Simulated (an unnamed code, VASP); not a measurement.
# Cross-check of VGe3 between VASP and the unnamed code, part 2 of 2

Aim: how closely do two programs agree when they are given the same cell, functional and k mesh?

VASP 6.6.1 and the unnamed code.

So far. Step 2 (unnamed code: single point, PBE): The run ends at a pressure of 28.79 GPa.

The database entry behind the starting cell is an old determination (1944), so it need not match the best structure at ambient conditions.

### Step 4. Differences

Known differences besides the PAW data sets themselves: the cutoff is 420 eV in the unnamed code and 410 eV in VASP; VASP leaves aspherical gradient terms in its spheres out (LASPH is not set), the unnamed code keeps them; site moments are counted in spheres of each program's own size. Total energies have different zeros and are not compared.

The two programs side by side:

```csv
quantity,unnamed code,VASP,difference
pressure (GPa),28.79,28.15,+0.64
total moment (μB),2.60,2.58,+0.02
moment on V7 (μB),1.11,1.15,-0.04
moment on V8 (μB),1.11,1.15,-0.04
```

The unnamed code's pressure holds a Pulay correction of 0.07 GPa; VASP's holds none.

### Step 5. VASP: single point, r2SCAN with rVV10

A single point gives forces, pressure and levels at one fixed geometry, so differences don't come from the geometry; what else differs is listed under the comparison.

INCAR

```
SYSTEM = VGe3
PREC = Accurate
ENCUT = 410
EDIFF = 1E-06
NELM = 100
ISMEAR = -5
SIGMA = 0.1
LREAL = .FALSE.
ALGO = Normal
METAGGA = R2SCAN
LUSE_VDW = .TRUE.
IVDW_NL = 2
BPARAM = 11.95
CPARAM = 0.0093
LASPH = .TRUE.
NBANDS = 84
ISPIN = 2
MAGMOM = 0 0 0 0 0 0 2 2
LMAXMIX = 4
LORBIT = 11
LWAVE = .FALSE.
LCHARG = .FALSE.
KPAR = 4
NEDOS = 2001
```

POSCAR

```
VGe3
1.0
    4.7680000000      0.0000000000      0.0000000000
    0.0000000000      4.7680000000      0.0000000000
    0.0000000000      0.0000000000      4.7680000000
Ge V
6 2
Direct
    0.0000000000      0.5000000000      0.2500000000
    0.0000000000      0.5000000000      0.7500000000
    0.5000000000      0.2500000000      0.0000000000
    0.7500000000      0.0000000000      0.5000000000
    0.5000000000      0.7500000000      0.0000000000
    0.2500000000      0.0000000000      0.5000000000
    0.5000000000      0.5000000000      0.5000000000
    0.0000000000      0.0000000000      0.0000000000
```

KPOINTS

```
Automatic mesh
0
Gamma
7 7 7
0 0 0
```

PAW data sets: Ge_d and V_sv (PBE family, release 64).

Launch:

```console
mpirun -np 4 vasp_std
```

Numbers of over 12 decimals in the logs are rounded to 6 here.

The log of the run:

```text
[banner, memory and clock lines left out]
running    4 mpi-ranks, on    1 nodes
[...]
|                                                                             |
|               ----> ADVICE to this user running VASP <----                  |
|                                                                             |
|     You have switched on vdW-DFT.                                           |
|     This routine was written and supplied by Jiri Klimes. We recommend      |
|     that you carefully read and cite the following publications:            |
|       J. Klimes, D.R. Bowler, A. Michelides                                 |
|          J. Phys.: Cond Matt. 22 022201 (2010)                              |
|       J. Klimes, D.R. Bowler, A. Michelides                                 |
|          Phys. Rev. B. 83, 195131 (2011)                                    |
|     and references therein.                                                 |
|                                                                             |

[...]
Total rVV10 correction in eV:      2.5837588   111.8691565
Total rVV10 correction in eV:      2.5837588   111.8691565
Total rVV10 correction in eV:      2.5837588   111.8691565
Total rVV10 correction in eV:      2.5837588   111.8691565
   1 F= -.10531902E+03 E0= -.10531902E+03  d E =0.000000E+00  mag=     2.8745
|                                                                             |
|           W    W    AA    RRRRR   N    N  II  N    N   GGGG   !!!           |
|           W    W   A  A   R    R  NN   N  II  NN   N  G    G  !!!           |
|           W    W  A    A  R    R  N N  N  II  N N  N  G       !!!           |
|           W WW W  AAAAAA  RRRRR   N  N N  II  N  N N  G  GGG   !            |
|           WW  WW  A    A  R   R   N   NN  II  N   NN  G    G                |
|           W    W  A    A  R    R  N    N  II  N    N   GGGG   !!!           |
|                                                                             |
|     Tetrahedron method does not include variations of the Fermi             |
|     occupations, so forces and stress will be inaccurate. We suggest        |
|     using a different smearing scheme ISMEAR = 1 or 2 for metals in         |
|     relaxations.                                                            |
|                                                                             |
```

From OUTCAR (step 5):

```text
  Total       15.8473245     15.8473245     15.8473245      0.0000000      0.0000000     -0.0000000
  in kB      234.2382387    234.2382387    234.2382387      0.0000000      0.0000000     -0.0000000
  external PRESSURE =     234.2382387 kB  Pullay stress =       0.0000000 kB

 POSITION                                       TOTAL-FORCE (eV/Angst)
 -----------------------------------------------------------------------------------
      0.00000      2.38400      1.19200        -0.000000      0.000000      0.000000
      0.00000      2.38400      3.57600         0.000000     -0.000000     -0.000000
      2.38400      1.19200      0.00000        -0.000000      0.000000     -0.000000
      3.57600      0.00000      2.38400         0.000000      0.000000      0.000000
      2.38400      3.57600      0.00000        -0.000000     -0.000000      0.000000
      1.19200      0.00000      2.38400        -0.000000     -0.000000     -0.000000
      2.38400      2.38400      2.38400         0.000000      0.000000      0.000000
      0.00000      0.00000      0.00000         0.000000      0.000000      0.000000
 -----------------------------------------------------------------------------------
    total drift:                                0.000000     -0.000000      0.000000

  FREE ENERGIE OF THE ION-ELECTRON SYSTEM (eV)
  ---------------------------------------------------
  free  energy   TOTEN  =      -105.3190234790 eV

  energy  without entropy=     -105.3190234790  energy(sigma->0) =     -105.31902348

 magnetization (x)
# of ion       s       p       d       tot
------------------------------------------
    1       -0.021  -0.021   0.006  -0.036
    2       -0.021  -0.021   0.006  -0.036
    3       -0.021  -0.021   0.006  -0.036
    4       -0.021  -0.021   0.006  -0.036
    5       -0.021  -0.021   0.006  -0.036
    6       -0.021  -0.021   0.006  -0.036
    7        0.024   0.031   1.337   1.392
    8        0.024   0.031   1.337   1.392
--------------------------------------------------
tot         -0.076  -0.061   2.707   2.571

[... 1 part as in an earlier step ...]

[... 2 further parts left out ...]
[key lines of the parts left out:]
E-fermi :  10.7829
```

SCAN-type functionals tend to overstate the moments of itinerant magnets. At this level the cell is under a pressure of 23.4 GPa, so at these settings it is away from equilibrium. With tetrahedra the forces and stress of a metal are not exact derivatives of the energy.

### Step 6. The unnamed code: single point, r2SCAN with rVV10

The same cell, functional, mesh and smearing now go to the unnamed code, which takes its cutoff from its data sets.

input.yaml

```yaml
crystal:
  lattice:
    - [4.768, 0.0, 0.0]
    - [0.0, 4.768, 0.0]
    - [0.0, 0.0, 4.768]
  atoms:
    - { symbol: Ge, position: [0.0, 0.5, 0.25] }
    - { symbol: Ge, position: [0.0, 0.5, 0.75] }
    - { symbol: Ge, position: [0.5, 0.25, 0.0] }
    - { symbol: Ge, position: [0.75, 0.0, 0.5] }
    - { symbol: Ge, position: [0.5, 0.75, 0.0] }
    - { symbol: Ge, position: [0.25, 0.0, 0.5] }
    - { symbol: V, position: [0.5, 0.5, 0.5], spin: 2.0 }
    - { symbol: V, position: [0.0, 0.0, 0.0], spin: 2.0 }
hamiltonian:
  xc: r2scan
  pseudopotentials: { kind: paw }
  dispersion: rvv10
magnetization:
  spin_polarized: true
kpoints:
  mp_grid: { grid: [7, 7, 7] }
scf:
  occupations: { method: tetrahedron }
output:
  forces: true
  stress: true
  write_density: true
  write_potential: true
  elf: true
  volumetric_format: npy
```

Launch:

```console
dft run input.yaml --threads 4 --pin off --max-ram 9216MiB --backend cpu --events-out ev --progress --plain --runs-dir out
```

The log of the run:

```text
Warning: output.forces, output.stress, relax.cell or npt_langevin: where a Kohn–Sham band that disperses or a degenerate level is filled in part under the method tetrahedron, the forces or the stress that this run publishes need not agree with its energy (scf.occupations.method in the input reference, under Limitations); prefer a smearing scheme for the forces or the stress
[...]
k-point 1 ↑: bands = [... 51 lower, 15.1438, 15.3715, 15.4073, 15.5799, 15.5799, 16.3745, 17.2936, 17.2936, ... 10 higher]
  k-point 2 ↑: bands = [... 51 lower, 15.0886, 15.7199, 15.7199, 16.3700, 16.3700, 16.9324, 16.9324, 17.0265, ... 10 higher]
  k-point 19 ↓: bands = [... 51 lower, 16.6271, 16.6271, 17.1295, 17.1295, 17.7442, 17.9607, 18.8860, 18.8860, ... 10 higher]
[key lines of the parts left out:]
SCF converged after 19 iterations
Magnetization: 2.8811 μB (56.4406 up, 53.5594 down)
Free energy (F): -31639.621835 eV
Fermi energy:    16.970623 eV
P = ⅓ Tr σ = 24.3351 GPa (243.351 kbar)
```

Wall time 15 s (4 threads of Intel Xeon Gold 6455B (Sapphire Rapids), shared host); peak memory 1.1 GiB.

The run ends at a pressure of 24.34 GPa.

### Step 7. Comparison

What differs besides the data sets and the points named for the pairs above, as far as they apply: VASP keeps PBE cores, the unnamed code makes them for the functional; the cutoff is 500 eV in the unnamed code and 410 eV in VASP. Total energies have different zeros and are not compared.

Both answers:

```csv
quantity,unnamed code,VASP,difference
pressure (GPa),24.34,23.42,+0.91
total moment (μB),2.88,2.87,+0.01
moment on V7 (μB),1.34,1.39,-0.05
moment on V8 (μB),1.34,1.39,-0.05
```

The unnamed code's pressure holds a Pulay correction of 0.08 GPa; VASP's holds none.

### Step 8. Outcome

```yaml
difference_in_moment_on_v7_single_point_pbe: -0.036 μB
difference_in_pressure_single_point_pbe: 0.64 GPa
difference_in_moment_on_v7_single_point_r2scan_with_rvv10: -0.047 μB
difference_in_pressure_single_point_r2scan_with_rvv10: 0.91 GPa
```

What this shows: The difference in pressure is 0.91 GPa (single point, r2SCAN with rVV10), within the 1 GPa picked in this series as the mark of a large difference. Differences of this kind measure data sets and numerical settings, not the functional's error against experiment.

[Lines on the potential files, build, host, timing and source positions are cut from VASP's logs without a mark.]

[Logs are printed without paths, hosts, clocks, repeated set-up lines and the standing remarks that a program may print on its own settings, such as how far it seeks lower states.]

[Hosts, paths, dates, database ids (printed as entryN), source tags and the programs' standing remarks are cut or masked in the printed files.]
